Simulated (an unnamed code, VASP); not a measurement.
**Cross-check of Al2O3 (glassy Al2O3) between VASP and the unnamed code**

Aim: how closely do two programs agree when they are given the same cell, functional and k mesh? Of the first pair: The structure shown is the start of the unnamed-code relaxation below; VASP solves that cell, so the two are compared at the walk's first step.

Main program and level: unnamed code; plane waves, with VASP 6.6.1 beside it; PBE.

**1. The structure**

The cell holds 200 atoms: 80 Al and 120 O. Its edges and angles: a = 12.900 Å, b = 13.007 Å, c = 12.940 Å, α = 89.6°, β = 89.4°, γ = 89.6°. As first built, before any earlier steps moved the atoms or strained the cell (in the runner's words): 200 atoms (80 Al, 120 O) placed at random at 3.05 g/cm^3, melted at 4500 K for 20 ps at fixed volume with the Morse and Coulomb pair potential with partial charges (Pedone, Malavasi, Menziani, Cormack and Segre, J. Phys. Chem. B 110, 11780 (2006)). Quenched from 4500 K to 300 K at 20 K/ps and fixed volume, held 5 ps. The density is a measured one.

**2. The unnamed code: relaxation, PBE**

The unnamed code runs on its default PAW (the set named soft_2) files.

The two programs are compared at the cell with which this relaxation starts, whose forces are those of its first step.

Contents of input.yaml:

```yaml
crystal:
  lattice:
    - [12.89966, 0.05049, 0.06909]
    - [0.05049, 13.007, 0.04757]
    - [0.06909, 0.04757, 12.93989]
  atoms:
    - { symbol: Al, position: [0.13166, 0.64664, 0.49614] }
    - { symbol: Al, position: [0.39011, 0.05298, 0.30062] }
    - { symbol: Al, position: [0.76917, 0.16539, 0.75046] }
    - { symbol: Al, position: [0.44606, 0.57642, 0.71709] }
    - { symbol: Al, position: [0.926, 0.59566, 0.44105] }
    - { symbol: Al, position: [0.08799, 0.24075, 0.3762] }
    - { symbol: Al, position: [0.38687, 0.89181, 0.49372] }
    - { symbol: Al, position: [0.94366, 0.85938, 0.7305] }
    - { symbol: Al, position: [0.24098, 0.13382, 0.95787] }
    - { symbol: Al, position: [0.21836, 0.44893, 0.41307] }
    - { symbol: Al, position: [0.63317, 0.77987, 0.18914] }
    - { symbol: Al, position: [0.52906, 0.75627, 0.54268] }
    - { symbol: Al, position: [0.26685, 0.43231, 0.65245] }
    - { symbol: Al, position: [0.94732, 0.20491, 0.9875] }
    - { symbol: Al, position: [0.46094, 0.89279, 0.12661] }
    - { symbol: Al, position: [0.86907, 0.09988, 0.17746] }
    - { symbol: Al, position: [0.67398, 0.53976, 0.77709] }
    - { symbol: Al, position: [0.50298, 0.62154, 0.10974] }
    - { symbol: Al, position: [0.81182, 0.379, 0.87421] }
    - { symbol: Al, position: [0.34357, 0.29781, 0.23916] }
    - { symbol: Al, position: [0.82184, 0.50046, 0.26024] }
    - { symbol: Al, position: [0.48373, 0.69197, 0.31853] }
    - { symbol: Al, position: [0.85879, 0.71702, 0.23096] }
    - { symbol: Al, position: [0.47296, 0.17432, 0.56102] }
    - { symbol: Al, position: [0.09334, 0.62323, 0.72724] }
    - { symbol: Al, position: [0.85431, 0.57265, 0.03931] }
    - { symbol: Al, position: [0.74266, 0.7602, 0.6459] }
    - { symbol: Al, position: [0.15899, 0.87514, 0.43596] }
    - { symbol: Al, position: [0.84398, 0.54516, 0.66758] }
    - { symbol: Al, position: [0.23665, 0.66696, 0.30736] }
[... 164 atom lines left out ...]
    - { symbol: O, position: [0.44795, 0.2929, 0.13844] }
    - { symbol: O, position: [0.6668, 0.37114, 0.88722] }
    - { symbol: O, position: [0.63998, 0.58576, 0.89843] }
    - { symbol: O, position: [0.39486, 0.48495, 0.62276] }
    - { symbol: O, position: [0.84744, 0.26814, 0.79008] }
    - { symbol: O, position: [0.08465, 0.04983, 0.45811] }
kpoints:
  mp_grid: { grid: [1, 1, 1] }
hamiltonian:
  xc: pbe
scf:
  occupations: { method: fermi_dirac, width: 0.05 }
output:
  forces: true
  eigenvalues: true
  stress: true
relax:
  f_tol: 0.05
  max_steps: 70
```

Launch:

```bash
dft run input.yaml --threads 4 --pin off --max-ram 8192MiB --backend cpu --events-out ev --progress --plain --runs-dir out
```

Numbers of over 12 decimals in the logs are rounded to 6 here.

What it wrote:

```text
Warning: output.stress: scf.convergence.dr2_threshold = 1e-7 eV (the SCF's general default) is looser than the 1.08e-8 eV advised for a printed stress (1e-10 eV for each atom of the cell: 200, of which 108 are counted). What an SCF threshold leaves in a stress goes as its square root, and in the free energy as the threshold itself, and one threshold admits the most on a small cell: [figures from the program's tests c [...]
Engine: dft, aarch64-unknown-linux-gnu
Pseudopotentials: kind: paw
Pseudopotential: Al, paw, valence charge 3, recommended cutoff 420 eV (normal), Al.paw
Pseudopotential: O, paw, valence charge 6, recommended cutoff 420 eV (normal), O.paw
Functional definition: PBE
  parameter kappa = 0.804
  parameter beta = 0.066725
  exchange = pbe_x(kappa = kappa, mu = beta*pi^2/3)
  correlation = pbe_c(beta = beta)
Crystal: 200 atoms, lattice volume = 2171.007 Å³
Basis set: ecut = 420 eV, 42485 PW (Γ), exchange–correlation on 180×180×180 points (8 copies of the dense FFT grid, shifted against one another)
Bands: 680, of which v1, the nominal top of the filled ones, is band 480 counted from 1 (479 counted from 0)
Symmetry: 1 space group operations
Space group: P1 (ITA 1), of the structure as read, at distance tolerance 1.3e-4 Å
k-points: 1
Non-local potential: Al, projectors of the file, l = 0: 2, l = 1: 2, l = 2: 1
Non-local potential: O, projectors of the file, l = 0: 2, l = 1: 2, l = 2: 1
PAW form: soft (Blöchl's): semilocal exchange-correlation on the pseudo side does not see the compensation charge
PAW one-centre angular grid: Al, 110 points (default); XC on 64 Gauss nodes
PAW one-centre angular grid: O, 110 points (default); XC on 64 Gauss nodes
Initial density: superposition of atomic densities (neutral atoms: chi_scale 0, normalization atom), corrected by the library's trained network
Initial wavefunctions: pseudopotential atomic-orbital guess
Functional: x = pbe(κ = 0.804, μ = 0.219515), c = pbe(β = 0.066725)
SCF iter   1: F=—  HF=-111363.184935 eV  |F-HF|=—  |Δ(HF+E_count)|=         —  Δρ=2.54e-3  dr2=2.94e-1  ethr=1.77e-3  ⟨swp⟩=6.0  Hψ=3030  notcnv=0  defer=89
preconditioner: auto → Resta (q_TF=auto, 2.381 Å⁻¹)  ε∞=3.5  [insulator: Δε(μ)=3.379 eV  Ē_g=15.770 eV  σ=0.050 eV  W_gap=1.00  n_scr=474 (ndim 8)  ℏωp=24.7 eV  f_vac=0.035  D(μ)=0.00/eV (n_scr^D=0)  ε∞_Penn≈3.5]
SCF iter   2: F=—  HF=-111363.146905 eV  |F-HF|=—  |Δ(HF+E_count)|=   3.80e-2  Δρ=1.36e-3  dr2=7.08e-2  ethr=3.06e-5  ⟨swp⟩=3.0  Hψ=1318  notcnv=0  defer=172
SCF iter   3: F=—  HF=-111363.143167 eV  |F-HF|=—  |Δ(HF+E_count)|=   3.74e-3  Δρ=6.35e-4  dr2=1.66e-2  ethr=7.37e-6  ⟨swp⟩=2.0  Hψ=843  notcnv=0  defer=172
SCF iter   4: F=—  HF=-111363.140681 eV  |F-HF|=—  |Δ(HF+E_count)|=   2.49e-3  Δρ=2.09e-4  dr2=9.20e-4  ethr=1.73e-6  ⟨swp⟩=3.0  Hψ=1073  notcnv=0  defer=193
SCF iter   5: F=—  HF=-111363.140913 eV  |F-HF|=—  |Δ(HF+E_count)|=   2.32e-4  Δρ=1.31e-4  dr2=2.84e-4  ethr=9.59e-8  ⟨swp⟩=2.0  Hψ=889  notcnv=0  defer=193
SCF iter   6: F=-111363.140881 eV  HF=-111363.140874 eV  |F-HF|=6.91e-6  |Δ(HF+E_count)|=   3.89e-5  Δρ=2.70e-5  dr2=1.58e-5  ethr=6.51e-9  ⟨swp⟩=13.0  Hψ=3960  notcnv=0
SCF 1 converged in 6 iterations: F = -111363.140881 eV  dr2 = 1.58e-5
  greatest PAW one-centre occupation: 0.864 electrons in one spin orbital (limit 2), on the O atom at site 148 (counted from 0), in its partial waves of l = 0
relax step   1: F+E_penalty+E_count = -111363.14088075 eV  Δ(F+E_penalty+E_count) = +0.000e0 eV  max|allowed force component| = 3.216e-1 eV/Å  Δτ_max = 0.0000 Å  (6 SCF iters, dr2 threshold 6.25e-5 eV, accepted)
Initial density: handed on by an earlier stage of this run
Initial wavefunctions: those handed on with the density
iter 1 solved again at ethr=6.37e-6 eV; its pass at ethr=3.10e-3 eV (dr2=6.11e-2 eV) is discarded
SCF iter   1: F=—  HF=-111363.338202 eV  |F-HF|=—  |Δ(HF+E_count)|=         —  Δρ=1.85e-3  dr2=6.56e-2  ethr=6.37e-6  ⟨swp⟩=3.0  Hψ=1947  notcnv=0  defer=193
[...]
- { symbol: O, position: [0.402046, 0.197743, 0.324356] }
    - { symbol: O, position: [0.567201, 0.157963, 0.460874] }
    - { symbol: O, position: [0.473860, 0.154484, 0.883890] }
    - { symbol: O, position: [0.196633, 0.748382, 0.206055] }
    - { symbol: O, position: [0.938285, 0.513168, 0.330043] }
    - { symbol: O, position: [0.447694, 0.305924, 0.532954] }
    - { symbol: O, position: [0.032530, 0.743749, 0.968077] }
    - { symbol: O, position: [0.744326, 0.636474, 0.706429] }
    - { symbol: O, position: [0.266110, 0.564628, 0.481983] }
    - { symbol: O, position: [0.545798, 0.583263, 0.234964] }
    - { symbol: O, position: [0.228561, 0.262752, 0.182186] }
    - { symbol: O, position: [0.161833, 0.552222, 0.321248] }
    - { symbol: O, position: [0.819340, 0.690883, 0.974798] }
    - { symbol: O, position: [0.193720, 0.742842, 0.415061] }
    - { symbol: O, position: [0.362624, 0.993029, 0.746119] }
    - { symbol: O, position: [0.270305, 0.257746, 0.918273] }
    - { symbol: O, position: [0.824542, 0.666822, 0.361469] }
    - { symbol: O, position: [0.974610, 0.565458, 0.695017] }
    - { symbol: O, position: [0.930831, 0.346666, 0.942657] }
    - { symbol: O, position: [0.493652, 0.878544, 0.601150] }
    - { symbol: O, position: [0.516363, 0.298414, 0.732741] }
    - { symbol: O, position: [0.894837, 0.892282, 0.045720] }
    - { symbol: O, position: [0.952122, 0.085622, 0.069973] }
    - { symbol: O, position: [0.807437, 0.211384, 0.028211] }
[...]
- { symbol: O, position: [0.963118, 0.220014, 0.433735] }
    - { symbol: O, position: [0.197860, 0.610088, 0.064253] }
    - { symbol: O, position: [0.446844, 0.287227, 0.132693] }
    - { symbol: O, position: [0.666466, 0.371455, 0.888066] }
    - { symbol: O, position: [0.639148, 0.584492, 0.901826] }
    - { symbol: O, position: [0.396282, 0.482124, 0.621722] }
    - { symbol: O, position: [0.845829, 0.265069, 0.790959] }
    - { symbol: O, position: [0.083863, 0.049697, 0.455170] }
```

It took 6.2 min on 4 threads of Arm Neoverse V1, shared host; peak memory 3.6 GiB.

**3. VASP: single point, PBE, start cell, pair 1**

The same cell, functional, mesh and smearing now go to VASP, with its own data sets.

Lines of VASP's logs that name or quote its potential files are left out.

Contents of INCAR:

```
SYSTEM = Al2O3
PREC = Accurate
ENCUT = 520
EDIFF = 1E-06
NELM = 120
ISMEAR = -1
SIGMA = 0.05
LREAL = Auto
ALGO = Normal
GGA = PE
NBANDS = 620
LORBIT = 11
LWAVE = .FALSE.
LCHARG = .FALSE.
ISIF = 2
LASPH = .TRUE.
GGA_COMPAT = .FALSE.
EFERMI = MIDGAP
```

Contents of POSCAR:

```
Al2O3
1.0
   12.8996600000      0.0504900000      0.0690900000
    0.0504900000     13.0070000000      0.0475700000
    0.0690900000      0.0475700000     12.9398900000
Al O
80 120
Direct
    0.1316602586      0.6466403417      0.4961435462
    0.3901075714      0.0529793832      0.3006228985
    0.7691675534      0.1653928863      0.7504615939
    0.4460623722      0.5764178024      0.7170896627
    0.9259974806      0.5956612178      0.4410537671
    0.0879909138      0.2407520237      0.3761985715
    0.3868676811      0.8918106341      0.4937173253
    0.9436635772      0.8593837491      0.7305024539
    0.2409803482      0.1338177290      0.9578663310
    0.2183619310      0.4489294418      0.4130682564
    0.6331683772      0.7798672960      0.1891404107
    0.5290622036      0.7562675896      0.5426762857
    0.2668516026      0.4323125808      0.6524474407
    0.9473216979      0.2049123163      0.9874969467
    0.4609405052      0.8927888374      0.1266072320
    0.8690691256      0.0998830597      0.1774593584
    0.6739835156      0.5397635431      0.7770899078
    0.5029773400      0.6215410543      0.1097368361
    0.8118171504      0.3789978609      0.8742101073
    0.3435703112      0.2978070518      0.2391593782
    0.8218396021      0.5004632561      0.2602427119
    0.4837302077      0.6919677035      0.3185314695
    0.8587932509      0.7170179832      0.2309569424
    0.4729611424      0.1743163292      0.5610195208
    0.0933426122      0.6232330539      0.7272398577
    0.8543070902      0.5726528928      0.0393075076
    0.7426624188      0.7601966394      0.6458962865
    0.1589881977      0.8751390812      0.4359608265
    0.8439797172      0.5451626448      0.6675834226
    0.2366488467      0.6669585929      0.3073614004
[... 164 atom lines left out ...]
    0.4479533860      0.2929036036      0.1384414764
    0.6667976383      0.3711407827      0.8872235996
    0.6399821694      0.5857575814      0.8984326098
    0.3948622202      0.4849495424      0.6227603109
    0.8474389723      0.2681424256      0.7900836024
    0.0846482268      0.0498296196      0.4581090920
```

Contents of KPOINTS:

```
Automatic mesh
0
Gamma
1 1 1
0 0 0
```

Potentials, in the order of the species: Al and O (PBE family, release 64).

Launch:

```bash
export OMP_NUM_THREADS=4
mpirun -np 1 vasp_gam
```

What it wrote:

```text
[banner, memory and clock lines left out]
running    1 mpi-ranks, on    1 nodes
[...]
Offloading initialized ...    1 GPUs detected
[...]
LDA part: xc-table for (Slater+PW92), standard interpolation
 POSCAR, INCAR and KPOINTS ok, starting setup
[...]
entering main loop
       N       E                     dE             d eps       ncg     rms          rms(c)
DAV:   1     0.827226909899E+04    0.82723E+04   -0.56363E+05  1240   0.153E+03
DAV:   2    -0.936909483744E+03   -0.92092E+04   -0.88707E+04  1516   0.366E+02
DAV:   3    -0.166957799044E+04   -0.73267E+03   -0.72735E+03  1472   0.108E+02
DAV:   4    -0.168282686110E+04   -0.13249E+02   -0.13199E+02  1448   0.161E+01
[...]
DAV:  17    -0.146703652696E+04    0.22391E-05   -0.59693E-05  1456   0.130E-02    0.107E-02
DAV:  18    -0.146703652642E+04    0.54349E-06   -0.12625E-05  1440   0.665E-03    0.669E-03
DAV:  19    -0.146703652629E+04    0.13081E-06   -0.70396E-06  1440   0.529E-03
   1 F= -.14670365E+04 E0= -.14670365E+04  d E =-.101697E-12
```

Parts of OUTCAR (step 3):

```text
  FREE ENERGIE OF THE ION-ELECTRON SYSTEM (eV)
  ---------------------------------------------------
  free  energy   TOTEN  =     -1467.0365262867 eV

  energy  without entropy=    -1467.0365262867  energy(sigma->0) =    -1467.03652629
```

The run ends at a pressure of 5.61 GPa, with forces up to 0.37 eV/Å.

**4. Differences**

Known differences besides the potentials themselves: the cutoff is 420 eV in the unnamed code and 520 eV in VASP (PREC = Accurate, projectors in real space). Total energies have different zeros and are not compared.

Forces on 10 of the 200 atoms, those with the largest forces and the largest differences (eV/Å; atoms numbered as in POSCAR):

```
atom         unnamed x, y, z            VASP x, y, z
Al23   -0.104, -0.007, 0.093   -0.133, -0.027, 0.094
Al30   -0.140, -0.020, 0.058   -0.182, -0.026, 0.065
Al53  -0.135, -0.103, -0.005  -0.170, -0.111, -0.008
 O85   -0.210, -0.221, 0.095   -0.220, -0.223, 0.100
O137   -0.068, 0.296, -0.113   -0.068, 0.313, -0.131
O142   -0.149, 0.239, -0.125   -0.131, 0.249, -0.133
O145    0.322, 0.055, -0.081    0.341, 0.066, -0.088
O153    -0.291, 0.060, 0.177    -0.308, 0.060, 0.190
O192  -0.166, -0.034, -0.244  -0.164, -0.039, -0.269
O194     0.164, 0.203, 0.153     0.177, 0.221, 0.162
```

The forces differ by 9.8 meV/Å r.m.s., which is 10.0 % of the r.m.s. force of 0.099 eV/Å (both taken over all components).

**5. The unnamed code: relaxation, PBE**

This run makes the geometry at which the two programs are then compared.

The structure compared here is the end of the unnamed-code relaxation.

This is the run of step 2 again, met here at its other cell.

**6. VASP: single point, PBE, relaxed atoms in a fixed cell, pair 2**

The same cell, functional, mesh and smearing now go to VASP, with its own data sets.

INCAR, as its differences from that of step 3:

```diff
@@ -2,3 +2,3 @@
 PREC = Accurate
-ENCUT = 520
+ENCUT = 600
 EDIFF = 1E-06
```

Contents of POSCAR:

```
Al2O3
1.0
   12.8996600000      0.0504900000      0.0690900000
    0.0504900000     13.0070000000      0.0475700000
    0.0690900000      0.0475700000     12.9398900000
Al O
80 120
Direct
    0.1334000000      0.6447300000      0.4962000000
    0.3861400000      0.0579300000      0.3018800000
    0.7658200000      0.1640900000      0.7491000000
    0.4448600000      0.5734100000      0.7202900000
    0.9270700000      0.5944400000      0.4423600000
    0.0865600000      0.2380500000      0.3740600000
    0.3855400000      0.8923700000      0.4914100000
    0.9432600000      0.8575700000      0.7301500000
    0.2395800000      0.1333300000      0.9565600000
    0.2152900000      0.4479400000      0.4147400000
    0.6328600000      0.7832200000      0.1910000000
    0.5274700000      0.7553000000      0.5456000000
    0.2678400000      0.4281600000      0.6498300000
    0.9476400000      0.2071300000      0.9835100000
    0.4606800000      0.8955500000      0.1279300000
    0.8703800000      0.1020700000      0.1776600000
    0.6738500000      0.5364600000      0.7804300000
    0.5033500000      0.6228000000      0.1112900000
    0.8125600000      0.3772900000      0.8746500000
    0.3407300000      0.3116500000      0.2303400000
    0.8214000000      0.5010600000      0.2595800000
    0.4836400000      0.6919400000      0.3191900000
    0.8566900000      0.7172200000      0.2316700000
    0.4717600000      0.1750100000      0.5669300000
    0.0962600000      0.6230800000      0.7291700000
    0.8560400000      0.5720500000      0.0404900000
    0.7426700000      0.7577200000      0.6474800000
    0.1587400000      0.8734500000      0.4357300000
    0.8451000000      0.5448000000      0.6700000000
    0.2372600000      0.6661700000      0.3070700000
[... 164 atom lines left out ...]
    0.4468400000      0.2872300000      0.1326900000
    0.6664700000      0.3714600000      0.8880700000
    0.6391500000      0.5844900000      0.9018300000
    0.3962800000      0.4821200000      0.6217200000
    0.8458300000      0.2650700000      0.7909600000
    0.0838600000      0.0497000000      0.4551700000
```

KPOINTS is that of step 3.

What it wrote:

```text
[... set-up lines as in an earlier step ...]
 entering main loop
       N       E                     dE             d eps       ncg     rms          rms(c)
DAV:   1     0.884130782323E+04    0.88413E+04   -0.60989E+05  1240   0.172E+03
DAV:   2    -0.872204735301E+03   -0.97135E+04   -0.93464E+04  1540   0.383E+02
DAV:   3    -0.166463600176E+04   -0.79243E+03   -0.78656E+03  1464   0.113E+02
DAV:   4    -0.167954759515E+04   -0.14912E+02   -0.14853E+02  1448   0.171E+01
[...]
DAV:  17    -0.146788636275E+04    0.19840E-05   -0.48253E-05  1464   0.121E-02    0.117E-02
DAV:  18    -0.146788636180E+04    0.95364E-06   -0.16962E-05  1440   0.781E-03    0.678E-03
DAV:  19    -0.146788636173E+04    0.72640E-07   -0.67986E-06  1456   0.475E-03
   1 F= -.14678864E+04 E0= -.14678864E+04  d E =-.120259E-12
```

Hardware: 1 × NVIDIA H100 80GB HBM3 (shared with other runs) with 1 MPI rank × 4 threads of AMD EPYC 7R13 (Zen 3), shared host.

Parts of OUTCAR (step 6):

```text
  FREE ENERGIE OF THE ION-ELECTRON SYSTEM (eV)
  ---------------------------------------------------
  free  energy   TOTEN  =     -1467.8863617264 eV

  energy  without entropy=    -1467.8863617264  energy(sigma->0) =    -1467.88636173
```

The run ends at a pressure of 2.96 GPa, with forces up to 0.052 eV/Å.

**7. Differences**

What differs besides the data sets and the points named for the pairs above, as far as they apply: the cutoff is 420 eV in the unnamed code and 600 eV in VASP (PREC = Accurate, projectors in real space). Total energies have different zeros and are not compared.

The two programs side by side:

```
              quantity  unnamed  VASP  difference
        pressure (GPa)    3.28   2.96       +0.32
gap on the k mesh (eV)   3.185  3.169      +0.017
```

The largest component of a force difference here is 42 meV/Å. A gap on the mesh is an upper bound, since the band edges may lie between its points.

**8. Results**

```
r.m.s. force difference (single point, PBE, start cell, pair 1)                            : 9.8 meV/Å
difference in gap on the k mesh (single point, PBE, relaxed atoms in a fixed cell, pair 2) : 0.017 eV
r.m.s. force difference (single point, PBE, relaxed atoms in a fixed cell, pair 2)         : 8.7 meV/Å
```

**Reading.** The r.m.s. force difference is 9.8 meV/Å (single point, PBE, start cell, pair 1), within the 12 meV/Å picked in this series as the mark of a large difference. How closely two codes agree says nothing of how well the functional describes the real material.

[Lines on the potential files, build, host, timing and source positions are cut from VASP's logs without a mark.]

[Logs are printed without paths, hosts, clocks, repeated set-up lines and the standing remarks that a program may print on its own settings, such as how far it seeks lower states.]

[Hosts, paths, dates, database ids (printed as entryN), source tags and the programs' standing remarks are cut or masked in the printed files.]

[VASP runs that did not converge can be left out without a line of their own.]
